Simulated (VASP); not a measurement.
# Si (I4/mmm) in VASP: single point with PBEsol

Aim: the single point of Si with PBEsol.

Everything below comes from runs of VASP 6.6.1. Logs are shortened: lines on timing, memory, paths and dates and some standing lists are left out, and cuts for length are marked.

### 1 The crystal as given

Symmetry: I4/mmm, No. 139, tetragonal system. The conventional cell has a = 6.651 Å, b = 6.651 Å, c = 3.845 Å, α = 90.00°, β = 90.00°, γ = 90.00°. Si (site symmetry m2m) has 4 Si at 2.34 to 2.38 Å as nearest neighbours.

This isn't the form of Si at room conditions, which is diamond.

### 2 Single point, PBEsol

Contents of INCAR:

```
SYSTEM = Si
ALGO     = Normal         ! electronic algorithm
EDIFF    = 1E-7           ! SCF threshold, eV
ENCUT    = 520            ! plane-wave cutoff, eV
GGA      = PS             ! functional
ISIF     = 2              ! what is computed and relaxed
ISMEAR   = 1              ! smearing method
LASPH    = .True.         ! aspherical terms in the spheres
LCHARG   = .True.         ! write CHGCAR
LELF     = .True.         ! ELF
LREAL    = .False.        ! projectors in reciprocal space
LVHAR    = .True.       
LWAVE    = .False.        ! write WAVECAR
NBANDS   = 16             ! bands
NELM     = 80             ! most SCF steps
PREC     = Accurate       ! precision mode
SIGMA    = 0.1            ! smearing width, eV
```

Contents of KPOINTS:

```
k-points
0
Gamma
  8 8 8
  0 0 0
```

Contents of POSCAR:

```
Si
1.0
   -3.3254440000      3.3254440000      1.9223860000
    3.3254440000     -3.3254440000      1.9223860000
    3.3254440000      3.3254440000     -1.9223860000
Si
4
Direct
    0.1788010000      0.1788010000      0.3576020000
    0.8211990000      0.8211990000      0.6423980000
    0.1788010000      0.8211990000      0.0000000000
    0.8211990000      0.1788010000      0.0000000000
```

Potentials or basis: VASP PAW PBE potentials, release 64 (Si).

Launch:

```
$ cat potpaw_PBE.64/Si/POTCAR > POTCAR
$ mpirun -np 1 vasp_std > vasp.out
```

OUTCAR:

```text
SYSTEM = Si
   EDIFF = 1E-7
   ENCUT = 520
   GGA = PS
   ISIF = 2
   ISMEAR = 1
   LASPH = .True.
   LREAL = .False.
   NELM = 80
   PREC = Accurate

 ion  position               nearest neighbor table
   1  0.179  0.179  0.358-   2 2.34   2 2.34   3 2.38   4 2.38
   2  0.821  0.821  0.642-   1 2.34   1 2.34   4 2.38   3 2.38
   3  0.179  0.821  0.000-   4 2.34   4 2.34   2 2.38   1 2.38
   4  0.821  0.179  0.000-   3 2.34   3 2.34   2 2.38   1 2.38

  LATTYP: Found a body centered tetragonal cell.
 ALAT       =     6.6508880000
 C/A-ratio  =     0.5780840092

  Lattice vectors:

 A1 = (  -3.3254440000,   3.3254440000,   1.9223860000)
 A2 = (   3.3254440000,  -3.3254440000,   1.9223860000)
 A3 = (   3.3254440000,   3.3254440000,  -1.9223860000)

Analysis of symmetry for initial positions (statically):
=====================================================================
 Subroutine PRICEL returns:
 Original cell was already a primitive cell.

 Routine SETGRP: Setting up the symmetry group for a
 body centered tetragonal supercell.

 Subroutine GETGRP returns: Found 16 space group operations
 (whereof 16 operations were pure point group operations)
 out of a pool of 16 trial point group operations.

The static configuration has the point symmetry D_4h.

Analysis of symmetry for dynamics (positions and initial velocities):
=====================================================================
 Subroutine PRICEL returns:
 Original cell was already a primitive cell.

 Routine SETGRP: Setting up the symmetry group for a
 body centered tetragonal supercell.

 Subroutine GETGRP returns: Found 16 space group operations
 (whereof 16 operations were pure point group operations)
 out of a pool of 16 trial point group operations.

The dynamic configuration has the point symmetry D_4h.

 Subroutine INISYM returns: Found 16 space group operations
 (whereof 16 operations are pure point group operations),
 and found     1 'primitive' translations

----------------------------------------------------------------------------------------

                                     Primitive cell

  volume of cell :      85.0354

  direct lattice vectors                    reciprocal lattice vectors
    -3.325444000  3.325444000  1.922386000     0.000000000  0.150355862  0.260093446
     3.325444000 -3.325444000  1.922386000     0.150355862  0.000000000  0.260093446
     3.325444000  3.325444000 -1.922386000     0.150355862  0.150355862  0.000000000

  length of vectors
     5.080622356  5.080622356  5.080622356     0.300425509  0.300425509  0.212635300

  position of ions in fractional coordinates (direct lattice)
     0.178801000  0.178801000  0.357602000
     0.821199000  0.821199000  0.642398000
     0.178801000  0.821199000  0.000000000
     0.821199000  0.178801000  0.000000000

  ion indices of the primitive-cell ions
   primitive index   ion index
                 1           1
                 2           2
                 3           3
                 4           4

----------------------------------------------------------------------------------------

 KPOINTS: k-points

Automatic generation of k-mesh.
 Grid dimensions read from file:
 generate k-points for:    8    8    8

 Generating k-lattice:

  Cartesian coordinates                     Fractional coordinates (reciprocal lattice)
     0.000000000  0.018794483  0.032511681     0.125000000 -0.000000000  0.000000000
     0.018794483  0.000000000  0.032511681    -0.000000000  0.125000000  0.000000000
     0.018794483  0.018794483  0.000000000     0.000000000  0.000000000  0.125000000

  Length of vectors
     0.037553189  0.037553189  0.026579412

  Shift w.r.t. Gamma in fractional coordinates (k-lattice)
     0.000000000  0.000000000  0.000000000

 Subroutine IBZKPT returns following result:
 ===========================================

 Found     59 irreducible k-points:

 Following reciprocal coordinates:
            Coordinates               Weight
  0.000000  0.000000  0.000000      1.000000
  0.125000 -0.000000  0.000000      8.000000
  0.250000 -0.000000  0.000000      8.000000
  0.375000 -0.000000  0.000000      8.000000
  0.500000 -0.000000  0.000000      4.000000
  0.125000  0.125000  0.000000      8.000000
[... 16 lines left out ...]
  0.250000  0.125000  0.125000     16.000000
  0.375000  0.125000  0.125000      8.000000
 [... further k-points ...]
   k-points           NKPTS =     59   k-points in BZ     NKDIM =     59   number of bands    NBANDS=     16
   number of dos      NEDOS =    301   number of ions     NIONS =      4
   total plane-waves  NPLWV =  64000
   dimension x,y,z NGX =    40 NGY =   40 NGZ =   40
   dimension x,y,z NGXF=    80 NGYF=   80 NGZF=   80
   ions per type =               4
   NGX,Y,Z   is equivalent  to a cutoff of  13.09, 13.09, 13.09 a.u.
   NGXF,Y,Z  is equivalent  to a cutoff of  26.18, 26.18, 26.18 a.u.
 SYSTEM =  Si
   PREC   = accura    normal or accurate (medium, high low for compatibility)
   ISTART =      0    job   : 0-new  1-cont  2-samecut
   ICHARG =      2    charge: 1-file 2-atom 10-const
   ISPIN  =      1    spin polarized calculation?
   LNONCOLLINEAR =      F non collinear calculations
   LSORBIT =      F    spin-orbit coupling
   LASPH  =      T    aspherical Exc in radial PAW
   ENCUT  =  520.0 eV  38.22 Ry    6.18 a.u.   9.45  9.45  9.45*2*pi/ulx,y,z
   NELM   =     80;   NELMIN=  2; NELMDL= -5     # of ELM steps
   EDIFF  = 0.1E-06   stopping-criterion for ELM
   LREAL  =      F    real-space projection
   EDIFFG = 0.1E-05   stopping-criterion for IOM
   NSW    =      0    number of steps for IOM
   IBRION =     -1    ionic relax: 0-MD 1-quasi-New 2-CG
   NFREE  =      0    steps in history (QN), initial steepest desc. (CG)
   ISIF   =      2    stress and relaxation
   ISYM   =      2    0-nonsym 1-usesym 2-fastsym
   POTIM  = 0.5000    time-step for ionic-motion
   TEBEG  =    0.0;   TEEND  =   0.0 temperature during run
   PSTRESS=    0.0 pullay stress
   NELECT =      16.0000    total number of electrons
   NUPDOWN=      -1.0000    fix difference up-down
   EMIN   =  10.00;   EMAX   =-10.00  energy-range for DOS
   EFERMI =   0.00;   METHOD = LEGACY
   ISMEAR =     1;   SIGMA  =   0.10  broadening in eV -4-tet -1-fermi 0-gaus
   EFERMI_NEDOS =   21; number of points for ismear=-14 and -15
   IALGO  =     38    algorithm
   IMIX   =      4    mixing-type and parameters
     AMIX     =   0.40;   BMIX     =  1.00
     AMIX_MAG =   1.60;   BMIX_MAG =  1.00
  volume/ion in A,a.u.               =      21.26       143.46
  Fermi-wavevector in a.u.,A,eV,Ry     =   0.938098  1.772748 11.973506  0.880028
  Thomas-Fermi vector in A             =   2.065276
   LORBIT       =      0    0 simple, 1 ext, 2 COOP (PROOUT), +10 PAW based schemes
   GGA     = PS    functional components
   LHFCALC =     F    Hartree Fock is set to
   AEXX    =    0.0000 exact exchange contribution
   IVDW    =     0    specifies the selected vdW correction
   LEPSILON=     F    determine dielectric tensor
   LRPA    =     F    only Hartree local field effects (RPA)
 non-spin polarized calculation
 Methfessel and Paxton  Order N= 1 SIGMA  =   0.10
  energy-cutoff  :      520.00
  volume of cell :       85.04
 maximum number of plane-waves:      2319
 NGX is ok and might be reduce to    40
   NGX = 19   NGY = 19   NGZ = 19

 number of electron      16.0000000 magnetization

 Free energy of the ion-electron system (eV)
  ---------------------------------------------------
  ext. energy  EPLUGINS =         0.00000000
  ---------------------------------------------------
  free energy    TOTEN  =       -22.54466421 eV

  energy without entropy =      -22.54476641  energy(sigma->0) =      -22.54469828

 E-fermi :   5.4973     XC(G=0):  -9.2365

 val. band max:        5.4114750904   @ k =   0.5000   0.5000   0.5000
 cond. band min:       5.5705152486   @ k =   0.2500   0.2500   0.2500
 fundamental gap:      0.1590401582
 Fermi energy:         5.4972660488

 k-point     1 :       0.0000    0.0000    0.0000
  band No.  band energies     occupation
      1      -6.6647      2.00000
      2      -2.4187      2.00000
      3      -0.1793      2.00000
      4      -0.1793      2.00000
      5       1.6108      2.00000
      6       3.9132      2.00000
[... 8 lines left out ...]
     15      10.8005      0.00000
     16      12.1040      0.00000

 k-point     2 :       0.1250   -0.0000    0.0000
  band No.  band energies     occupation
      1      -6.4917      2.00000
      2      -2.4532      2.00000
      3      -0.4010      2.00000
      4       0.0597      2.00000
      5       1.7525      2.00000
      6       3.0164      2.00000
[... 8 lines left out ...]
     15      10.2066      0.00000
     16      12.9812      0.00000

 k-point     3 :       0.2500   -0.0000    0.0000
  band No.  band energies     occupation
      1      -5.9877      2.00000
      2      -2.4354      2.00000
      3      -1.0547      2.00000
      4       0.2368      2.00000
      5       1.7197      2.00000
      6       1.9653      2.00000
[... 8 lines left out ...]
     15      11.2762      0.00000
     16      11.2948      0.00000

 k-point     4 :       0.3750   -0.0000    0.0000
  band No.  band energies     occupation
      1      -5.2304      2.00000
      2      -2.2534      2.00000
      3      -2.1139      2.00000
      4      -0.3356      2.00000
      5       1.1468      2.00000
      6       1.9184      2.00000
[... 8 lines left out ...]
     15      11.5854      0.00000
     16      12.6528      0.00000

 k-point     5 :       0.5000   -0.0000    0.0000
  band No.  band energies     occupation
      1      -4.6768      2.00000
      2      -2.8314      2.00000
      3      -2.0789      2.00000
      4      -0.7420      2.00000
      5       1.0235      2.00000
      6       1.8726      2.00000
[... 8 lines left out ...]
     15      10.9138      0.00000
     16      13.0120      0.00000

 k-point     6 :       0.1250    0.1250    0.0000
  band No.  band energies     occupation
      1      -6.0702      2.00000
      2      -2.2354      2.00000
      3      -0.4256      2.00000
      4      -0.4085      2.00000
      5       1.6133      2.00000
      6       2.1933      2.00000
[... 8 lines left out ...]
     15      10.8840      0.00000
     16      11.9249      0.00000
[... 267 lines left out ...]
 k-point    21 :       0.5000    0.5000    0.0000
  band No.  band energies     occupation
      1      -5.6505      2.00000
      2      -4.7241      2.00000
      3       0.0696      2.00000
      4       0.4545      2.00000
      5       2.5413      2.00000
      6       3.3910      2.00000
[... 8 lines left out ...]
     15      11.0689      0.00000
     16      12.5961      0.00000

 k-point    22 :       0.1250    0.1250    0.1250
  band No.  band energies     occupation
      1      -5.8299      2.00000
      2      -3.0146      2.00000
      3      -0.3842      2.00000
      4      -0.3792      2.00000
      5       1.9596      2.00000
      6       2.2422      2.00000
[... 8 lines left out ...]
     15      11.1928      0.00000
     16      11.9225      0.00000

 k-point    23 :       0.2500    0.1250    0.1250
  band No.  band energies     occupation
      1      -5.1091      2.00000
      2      -2.8647      2.00000
      3      -1.5853      2.00000
      4      -0.8153      2.00000
      5       1.5697      2.00000
      6       2.4304      2.00000
[... 8 lines left out ...]
     15      12.2966      0.00000
     16      13.1480      0.00000

 k-point    24 :       0.3750    0.1250    0.1250
  band No.  band energies     occupation
      1      -4.6225      2.00000
      2      -2.7073      2.00000
      3      -2.3142      2.00000
      4      -1.1506      2.00000
      5       1.4809      2.00000
      6       2.5377      2.00000
[... 8 lines left out ...]
     15      12.6960      0.00000
     16      13.7313      0.00000

 [... further k-points ...]
[... 5 lines left out ...]
  --------------------------------------------------------------------------------------
  -------------------------------------------------------------------------------------
  Total       -0.1023254     -0.1023254     -0.1589994      0.0000000     -0.0000000     -0.0000000
  in kB       -1.9279438     -1.9279438     -2.9957537      0.0000000     -0.0000000     -0.0000000
  external PRESSURE =      -2.2838804 kB  Pullay stress =       0.0000000 kB

 VOLUME and BASIS-vectors are now :
 -----------------------------------------------------------------------------
  energy-cutoff  :      520.00
  volume of cell :       85.04
      direct lattice vectors                 reciprocal lattice vectors
    -3.325444000  3.325444000  1.922386000     0.000000000  0.150355862  0.260093446
     3.325444000 -3.325444000  1.922386000     0.150355862  0.000000000  0.260093446
     3.325444000  3.325444000 -1.922386000     0.150355862  0.150355862  0.000000000

 POSITION                                       TOTAL-FORCE (eV/Angst)
 -----------------------------------------------------------------------------------
      1.18919      1.18919      0.00000        -0.007540     -0.007540      0.000000
      2.13626      2.13626      1.92239         0.007540      0.007540     -0.000000
      2.13626     -2.13626      1.92239         0.007540     -0.007540     -0.000000
     -2.13626      2.13626      1.92239        -0.007540      0.007540     -0.000000
 -----------------------------------------------------------------------------------
    total drift:                                0.000000     -0.000000      0.000000

  FREE ENERGIE OF THE ION-ELECTRON SYSTEM (eV)
  ---------------------------------------------------
  free  energy   TOTEN  =       -22.5446642124 eV

  energy  without entropy=      -22.5447664063  energy(sigma->0) =      -22.54469828
```

Wall time 53 s (1 thread of AMD EPYC 9R45 (Zen 5), shared host); peak memory 0.22 GiB.

What came out:

```yaml
Free_energy: -22.5447 eV
Pressure: -0.2 GPa
Largest_force: 0.011 eV/Å
Band_gap_on_the_k_mesh: 0.16 eV, indirect (least direct gap 0.28 eV)
```

Forces in eV/Å, atoms in the order of the input:
```
Si  -0.008 -0.008  0.000
Si   0.008  0.008  0.000
Si   0.008 -0.008  0.000
Si  -0.008  0.008  0.000
```

Caveat: the PAW data sets were made with another functional, which shifts forces and pressure a little. A k mesh can miss the band edges.
